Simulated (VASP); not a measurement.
# K2TeCl6 (Fm-3m) in VASP: further runs

K2TeCl6 is run at these levels: r2SCAN; tasks: single point.

All numbers are computed with VASP 6.6.1; they aren't measurements. Logs are shortened: lines on timing, memory, paths and dates and some standing lists are left out, and cuts for length are marked.

## Step 1: The cell of the first run

The structure is cubic, space group Fm-3m (No. 225). Conventional cell: a = 10.316 Å, b = 10.316 Å, c = 10.316 Å, α = 90.00°, β = 90.00°, γ = 90.00°. K (site symmetry -43m) has 12 Cl at 3.65 Å and 4 Te at 4.47 Å within 4.8 Å. Within 3.4 Å of Te (site symmetry m-3m) lie 6 Cl at 2.55 Å. Within 3.4 Å of Cl (site symmetry 4mm) lie 1 Te at 2.55 Å.

## Step 2: Single point, r2SCAN

POSCAR

```
K2TeCl6
1.0
    0.0000000000      5.1578950200      5.1578950200
    5.1578950200      0.0000000000      5.1578950200
    5.1578950200      5.1578950200      0.0000000000
K Te Cl
2 1 6
Direct
    0.2500000000      0.2500000000      0.2500000000
    0.7500000000      0.7500000000      0.7500000000
    0.0000000000      0.0000000000      0.0000000000
    0.2472805887      0.2472805887      0.7527194113
    0.7527194113      0.7527194113      0.2472805887
    0.2472805887      0.7527194113      0.2472805887
    0.2472805887      0.7527194113      0.7527194113
    0.7527194113      0.2472805887      0.7527194113
    0.7527194113      0.2472805887      0.2472805887
```

INCAR.step1

```
SYSTEM = K2TeCl6
PREC = Accurate ; ENCUT = 520
ISMEAR = -1 ; SIGMA = 0.02
LREAL = .False. ; LASPH = .True.
NELM = 60 ; NBANDS = 43
GGA = PE ; ALGO = Normal
EDIFF = 1E-4 ; LWAVE = .True.
LCHARG = .False.
```

INCAR.step2

```
SYSTEM = K2TeCl6
PREC = Accurate ; ENCUT = 520
EDIFF = 1E-6 ; ISMEAR = -1
SIGMA = 0.02 ; LREAL = .False.
LASPH = .True. ; NELM = 60
ALGO = Normal ; ISIF = 2
LWAVE = .False. ; LCHARG = .False.
METAGGA = R2SCAN ; LMIXTAU = .True.
NBANDS = 43 ; ISTART = 1
```

KPOINTS

```
regular mesh
0
Gamma
  6 6 6
  0 0 0
```

Potentials or basis: VASP PAW PBE potentials, release 64 (K_sv, Te, Cl).

Launch:

```bash
> cat potpaw_PBE.64/K_sv/POTCAR potpaw_PBE.64/Te/POTCAR potpaw_PBE.64/Cl/POTCAR > POTCAR
> cp INCAR.step1 INCAR
> mpirun -np 1 vasp_std > vasp.out
> cp INCAR.step2 INCAR
> mpirun -np 1 vasp_std > vasp.out
```

OUTCAR:

```text
SYSTEM = K2TeCl6
   PREC = Accurate
   ENCUT = 520
   EDIFF = 1E-6
   ISMEAR = -1
   LREAL = .False.
   LASPH = .True.
   NELM = 60
   ISIF = 2
   METAGGA = R2SCAN
   ISTART = 1

 ion  position               nearest neighbor table
   1  0.250  0.250  0.250-
   2  0.750  0.750  0.750-
   3  0.000  0.000  0.000-   4 2.55   5 2.55   6 2.55   7 2.55   8 2.55   9 2.55
   4  0.247  0.247  0.753-   3 2.55
   5  0.753  0.753  0.247-   3 2.55
   6  0.247  0.753  0.247-   3 2.55
   7  0.247  0.753  0.753-   3 2.55
   8  0.753  0.247  0.753-   3 2.55
   9  0.753  0.247  0.247-   3 2.55

  LATTYP: Found a face centered cubic cell.
 ALAT       =    10.3157900400

  Lattice vectors:

 A1 = (   0.0000000000,   5.1578950200,   5.1578950200)
 A2 = (   5.1578950200,   0.0000000000,   5.1578950200)
 A3 = (   5.1578950200,   5.1578950200,   0.0000000000)

Analysis of symmetry for initial positions (statically):
=====================================================================
 Subroutine PRICEL returns:
 Original cell was already a primitive cell.

 Routine SETGRP: Setting up the symmetry group for a
 face centered cubic supercell.

 Subroutine GETGRP returns: Found 48 space group operations
 (whereof 48 operations were pure point group operations)
 out of a pool of 48 trial point group operations.

The static configuration has the point symmetry O_h .

Analysis of symmetry for dynamics (positions and initial velocities):
=====================================================================
 Subroutine PRICEL returns:
 Original cell was already a primitive cell.

 Routine SETGRP: Setting up the symmetry group for a
 face centered cubic supercell.

 Subroutine GETGRP returns: Found 48 space group operations
 (whereof 48 operations were pure point group operations)
 out of a pool of 48 trial point group operations.

The dynamic configuration has the point symmetry O_h .

 Subroutine INISYM returns: Found 48 space group operations
 (whereof 48 operations are pure point group operations),
 and found     1 'primitive' translations

----------------------------------------------------------------------------------------

                                     Primitive cell

  volume of cell :     274.4401

  direct lattice vectors                    reciprocal lattice vectors
     0.000000000  5.157895020  5.157895020    -0.096938770  0.096938770  0.096938770
     5.157895020  0.000000000  5.157895020     0.096938770 -0.096938770  0.096938770
     5.157895020  5.157895020  0.000000000     0.096938770  0.096938770 -0.096938770

  length of vectors
     7.294365091  7.294365091  7.294365091     0.167902875  0.167902875  0.167902875

  position of ions in fractional coordinates (direct lattice)
     0.250000000  0.250000000  0.250000000
     0.750000000  0.750000000  0.750000000
     0.000000000  0.000000000  0.000000000
     0.247280589  0.247280589  0.752719411
     0.752719411  0.752719411  0.247280589
     0.247280589  0.752719411  0.247280589
     0.247280589  0.752719411  0.752719411
     0.752719411  0.247280589  0.752719411
     0.752719411  0.247280589  0.247280589

  ion indices of the primitive-cell ions
   primitive index   ion index
                 1           1
                 2           2
                 3           3
                 4           4
                 5           5
                 6           6
                 7           7
                 8           8
                 9           9

----------------------------------------------------------------------------------------

 KPOINTS: regular mesh

Automatic generation of k-mesh.
 Grid dimensions read from file:
 generate k-points for:    6    6    6

 Generating k-lattice:

  Cartesian coordinates                     Fractional coordinates (reciprocal lattice)
    -0.016156462  0.016156462  0.016156462     0.166666667  0.000000000  0.000000000
     0.016156462 -0.016156462  0.016156462     0.000000000  0.166666667  0.000000000
     0.016156462  0.016156462 -0.016156462     0.000000000  0.000000000  0.166666667

  Length of vectors
     0.027983813  0.027983813  0.027983813

  Shift w.r.t. Gamma in fractional coordinates (k-lattice)
     0.000000000  0.000000000  0.000000000

 Subroutine IBZKPT returns following result:
 ===========================================

 Found     16 irreducible k-points:

 Following reciprocal coordinates:
            Coordinates               Weight
  0.000000  0.000000  0.000000      1.000000
  0.166667  0.000000  0.000000      8.000000
  0.333333  0.000000  0.000000      8.000000
  0.500000  0.000000  0.000000      4.000000
  0.166667  0.166667  0.000000      6.000000
  0.333333  0.166667  0.000000     24.000000
[... 8 lines left out ...]
 -0.333333  0.333333  0.166667     24.000000
 -0.333333  0.500000  0.166667     12.000000
   k-points           NKPTS =     16   k-points in BZ     NKDIM =     16   number of bands    NBANDS=     43
   number of dos      NEDOS =    301   number of ions     NIONS =      9
   total plane-waves  NPLWV = 157464
   dimension x,y,z NGX =    54 NGY =   54 NGZ =   54
   dimension x,y,z NGXF=   108 NGYF=  108 NGZF=  108
   ions per type =               2   1   6
   NGX,Y,Z   is equivalent  to a cutoff of  12.31, 12.31, 12.31 a.u.
   NGXF,Y,Z  is equivalent  to a cutoff of  24.61, 24.61, 24.61 a.u.
 SYSTEM =  K2TeCl6
   PREC   = accura    normal or accurate (medium, high low for compatibility)
   ISTART =      1    job   : 0-new  1-cont  2-samecut
   ICHARG =      0    charge: 1-file 2-atom 10-const
   ISPIN  =      1    spin polarized calculation?
   LNONCOLLINEAR =      F non collinear calculations
   LSORBIT =      F    spin-orbit coupling
   LASPH  =      T    aspherical Exc in radial PAW
   ENCUT  =  520.0 eV  38.22 Ry    6.18 a.u.  13.56 13.56 13.56*2*pi/ulx,y,z
   NELM   =     60;   NELMIN=  2; NELMDL=  0     # of ELM steps
   EDIFF  = 0.1E-05   stopping-criterion for ELM
   LREAL  =      F    real-space projection
   EDIFFG = 0.1E-04   stopping-criterion for IOM
   NSW    =      0    number of steps for IOM
   IBRION =     -1    ionic relax: 0-MD 1-quasi-New 2-CG
   NFREE  =      0    steps in history (QN), initial steepest desc. (CG)
   ISIF   =      2    stress and relaxation
   ISYM   =      2    0-nonsym 1-usesym 2-fastsym
   POTIM  = 0.5000    time-step for ionic-motion
   TEBEG  =    0.0;   TEEND  =   0.0 temperature during run
   PSTRESS=    0.0 pullay stress
   NELECT =      66.0000    total number of electrons
   NUPDOWN=      -1.0000    fix difference up-down
   EMIN   =  10.00;   EMAX   =-10.00  energy-range for DOS
   EFERMI =   0.00;   METHOD = LEGACY
   ISMEAR =    -1;   SIGMA  =   0.02  broadening in eV -4-tet -1-fermi 0-gaus
   EFERMI_NEDOS =   21; number of points for ismear=-14 and -15
   IALGO  =     38    algorithm
   IMIX   =      4    mixing-type and parameters
     AMIX     =   0.40;   BMIX     =  1.00
     AMIX_MAG =   1.60;   BMIX_MAG =  1.00
  volume/ion in A,a.u.               =      30.49       205.78
  Fermi-wavevector in a.u.,A,eV,Ry     =   1.018061  1.923856 14.101724  1.036447
  Thomas-Fermi vector in A             =   2.151497
   LORBIT       =      0    0 simple, 1 ext, 2 COOP (PROOUT), +10 PAW based schemes
   METAGGA = R2SCAN    functional components
   LHFCALC =     F    Hartree Fock is set to
   AEXX    =    0.0000 exact exchange contribution
   IVDW    =     0    specifies the selected vdW correction
   LEPSILON=     F    determine dielectric tensor
   LRPA    =     F    only Hartree local field effects (RPA)
 non-spin polarized calculation
  energy-cutoff  :      520.00
  volume of cell :      274.44
 maximum number of plane-waves:      7443
   NGX = 27   NGY = 27   NGZ = 27

 number of electron      66.0000005 magnetization

 Free energy of the ion-electron system (eV)
  ---------------------------------------------------
  ext. energy  EPLUGINS =         0.00000000
  ---------------------------------------------------
  free energy    TOTEN  =       -86.54587755 eV

  energy without entropy =      -86.54587755  energy(sigma->0) =      -86.54587755

 E-fermi :   0.6670     XC(G=0):  -8.1787

 val. band max:        0.1045885433   @ k =  -0.3333   0.5000   0.1667
 cond. band min:       2.8924319788   @ k =   0.5000   0.0000   0.0000
 fundamental gap:      2.7878434355
 Fermi energy:         0.6669604465

 k-point     1 :       0.0000    0.0000    0.0000
  band No.  band energies     occupation
      1     -30.0583      2.00000
      2     -30.0573      2.00000
      3     -15.7710      2.00000
      4     -14.5580      2.00000
      5     -14.5580      2.00000
      6     -14.5580      2.00000
[... 35 lines left out ...]
     42       7.5106      0.00000
     43       7.5106      0.00000

 k-point     2 :       0.1667    0.0000    0.0000
  band No.  band energies     occupation
      1     -30.0582      2.00000
      2     -30.0574      2.00000
      3     -15.7545      2.00000
      4     -14.5961      2.00000
      5     -14.5465      2.00000
      6     -14.5465      2.00000
[... 35 lines left out ...]
     42       7.6678      0.00000
     43       7.6678      0.00000

 k-point     3 :       0.3333    0.0000    0.0000
  band No.  band energies     occupation
      1     -30.0581      2.00000
      2     -30.0576      2.00000
      3     -15.7187      2.00000
      4     -14.6736      2.00000
      5     -14.5193      2.00000
      6     -14.5193      2.00000
[... 35 lines left out ...]
     42       8.0511      0.00000
     43       8.0511      0.00000

 k-point     4 :       0.5000    0.0000    0.0000
  band No.  band energies     occupation
      1     -30.0578      2.00000
      2     -30.0578      2.00000
      3     -15.6991      2.00000
      4     -14.7134      2.00000
      5     -14.5025      2.00000
      6     -14.5025      2.00000
[... 495 lines left out ...]
     42       8.1253      0.00000
     43       8.3561      0.00000

 k-point    15 :      -0.3333    0.3333    0.1667
  band No.  band energies     occupation
      1     -30.0578      2.00000
      2     -30.0578      2.00000
      3     -15.6823      2.00000
      4     -14.6600      2.00000
      5     -14.5591      2.00000
      6     -14.5448      2.00000
[... 35 lines left out ...]
     42       8.3153      0.00000
     43       8.5023      0.00000

 k-point    16 :      -0.3333    0.5000    0.1667
  band No.  band energies     occupation
      1     -30.0579      2.00000
      2     -30.0577      2.00000
      3     -15.6770      2.00000
      4     -14.6156      2.00000
      5     -14.5778      2.00000
      6     -14.5745      2.00000
[... 35 lines left out ...]
     42       8.3792      0.00000
     43       8.5973      0.00000

------------------------ aborting loop because EDIFF is reached ----------------------------------------

  FORCE on cell =-STRESS in cart. coord.  units (eV):
  Direction    XX          YY          ZZ          XY          YZ          ZX
  --------------------------------------------------------------------------------------
  -------------------------------------------------------------------------------------
  Total       -1.2001736     -1.2001736     -1.2001736      0.0000000      0.0000000      0.0000000
  in kB       -7.0065975     -7.0065975     -7.0065975      0.0000000      0.0000000      0.0000000
  external PRESSURE =      -7.0065975 kB  Pullay stress =       0.0000000 kB

 VOLUME and BASIS-vectors are now :
 -----------------------------------------------------------------------------
  energy-cutoff  :      520.00
  volume of cell :      274.44
      direct lattice vectors                 reciprocal lattice vectors
     0.000000000  5.157895020  5.157895020    -0.096938770  0.096938770  0.096938770
     5.157895020  0.000000000  5.157895020     0.096938770 -0.096938770  0.096938770
     5.157895020  5.157895020  0.000000000     0.096938770  0.096938770 -0.096938770

 POSITION                                       TOTAL-FORCE (eV/Angst)
 -----------------------------------------------------------------------------------
      2.57895      2.57895      2.57895         0.000000      0.000000      0.000000
      7.73684      7.73684      7.73684         0.000000      0.000000     -0.000000
      0.00000      0.00000      0.00000         0.000000     -0.000000      0.000000
      5.15790      5.15790      2.55089         0.000000     -0.000000     -0.032216
      5.15790      5.15790      7.76490         0.000000     -0.000000      0.032216
      5.15790      2.55089      5.15790         0.000000     -0.032216      0.000000
      7.76490      5.15790      5.15790         0.032216     -0.000000      0.000000
      5.15790      7.76490      5.15790         0.000000      0.032216      0.000000
      2.55089      5.15790      5.15790        -0.032216     -0.000000      0.000000
 -----------------------------------------------------------------------------------
    total drift:                               -0.000000     -0.000000     -0.000000

  FREE ENERGIE OF THE ION-ELECTRON SYSTEM (eV)
  ---------------------------------------------------
  free  energy   TOTEN  =       -86.5458775475 eV

  energy  without entropy=      -86.5458775475  energy(sigma->0) =      -86.54587755
```

It took 8.6 min on 1 thread of Intel Xeon 6975P-C (Granite Rapids), shared host; peak memory 0.52 GiB.

What came out:

```
Free energy            : -86.5459 eV
Pressure               : -0.7 GPa
Largest force          : 0.032 eV/Å
Band gap on the k mesh : 2.79 eV (least direct gap 3.01 eV)
```

Forces in eV/Å, atoms in the order of the input:
```
K    0.000  0.000  0.000
K    0.000  0.000  0.000
Te   0.000  0.000  0.000
Cl   0.000  0.000 -0.032
Cl   0.000  0.000  0.032
Cl   0.000 -0.032  0.000
Cl   0.032  0.000  0.000
Cl   0.000  0.032  0.000
Cl  -0.032  0.000  0.000
```

Levels at points of the mesh, in eV from the valence-band top:
| k point | band 31 | band 32 | band 33 | band 34 | band 35 | band 36 |
| --- | --- | --- | --- | --- | --- | --- |
| (0.00, 0.00, 0.00) | -1.05 | -1.05 | -1.01 | 3.19 | 3.19 | 3.19 |
| (0.50, 0.00, 0.00) | -1.35 | -1.32 | -0.22 | 2.79 | 3.79 | 3.79 |
| (0.50, 0.50, 0.00) | -1.66 | -1.06 | 0.00 | 3.50 | 3.50 | 3.73 |

Caveat: the PAW data sets were made with another functional, which shifts forces and pressure a little; spin-orbit coupling is left out, which moves the levels of the heavy elements.

## Step 3: Single point, r2SCAN

This run uses another cell than the first one, of 31.08 Å³/atom.

POSCAR

```
K2TeCl6
1.0
    0.0000000000      5.1907487400      5.1907487400
    5.1907487400      0.0000000000      5.1907487400
    5.1907487400      5.1907487400      0.0000000000
K Te Cl
2 1 6
Direct
    0.2500000000      0.2500000000      0.2500000000
    0.7500000000      0.7500000000      0.7500000000
    0.0000000000      0.0000000000      0.0000000000
    0.2459102878      0.2459102878      0.7540897122
    0.7540897122      0.7540897122      0.2459102878
    0.2459102878      0.7540897122      0.2459102878
    0.2459102878      0.7540897122      0.7540897122
    0.7540897122      0.2459102878      0.7540897122
    0.7540897122      0.2459102878      0.2459102878
```

INCAR.step1

```
PREC = Accurate
ENCUT = 520
ISMEAR = -1
SIGMA = 0.02
LREAL = F
LASPH = T
NELM = 60
NBANDS = 43
GGA = PE
ALGO = Normal
EDIFF = 1E-4
LWAVE = T
LCHARG = F
```

INCAR.step2

```
PREC = Accurate
ENCUT = 520
EDIFF = 1E-7
ISMEAR = -1
SIGMA = 0.02
LREAL = F
LASPH = T
NELM = 60
ALGO = Normal
ISIF = 2
LWAVE = F
LCHARG = F
METAGGA = R2SCAN
LMIXTAU = T
NBANDS = 43
ISTART = 1
```

KPOINTS

```
regular mesh
0
Gamma
  6 6 6
```

Potentials or basis: VASP PAW PBE potentials, release 64 (K_sv, Te, Cl).

Launch:

```bash
> cat potpaw_PBE.64/K_sv/POTCAR potpaw_PBE.64/Te/POTCAR potpaw_PBE.64/Cl/POTCAR > POTCAR
> cp INCAR.step1 INCAR
> mpirun -np 1 vasp_std > vasp.out
> cp INCAR.step2 INCAR
> mpirun -np 1 vasp_std > vasp.out
```

It took 11 min on 1 thread of Intel Xeon 6975P-C (Granite Rapids), shared host; peak memory 0.55 GiB.

It converged, with:

| Quantity | Value |
| --- | --- |
| Free energy | -86.5245 eV |
| Pressure | -0.9 GPa |
| Largest force | 0.027 eV/Å |
| Band gap on the k mesh | 2.82 eV (least direct gap 3.03 eV) |

Forces on the atoms (eV/Å):
```
K    0.000  0.000  0.000
K    0.000  0.000  0.000
Te   0.000  0.000  0.000
Cl   0.000  0.000 -0.027
Cl   0.000  0.000  0.027
Cl   0.000 -0.027  0.000
Cl   0.027  0.000  0.000
Cl   0.000  0.027  0.000
Cl  -0.027  0.000  0.000
```

Levels at points of the mesh, in eV from the valence-band top:
```
           k point  band 29  band 30  band 31  band 32  band 33  band 34  band 35  band 36  band 37  band 38
(0.00, 0.00, 0.00)    -1.59    -1.04    -1.04    -1.04    -0.96     3.21     3.21     3.21     4.94     6.37
(0.50, 0.00, 0.00)    -1.46    -1.33    -1.33    -1.29    -0.21     2.82     3.78     3.78     6.39     6.56
(0.50, 0.50, 0.00)    -1.73    -1.64    -1.64    -1.05     0.00     3.51     3.51     3.73     6.79     7.04
```

Caveat: the PAW data sets were made with another functional, which shifts forces and pressure a little; spin-orbit coupling is left out, which moves the levels of the heavy elements. r2SCAN opens gaps a little over a GGA but as a rule still falls short of measured ones.
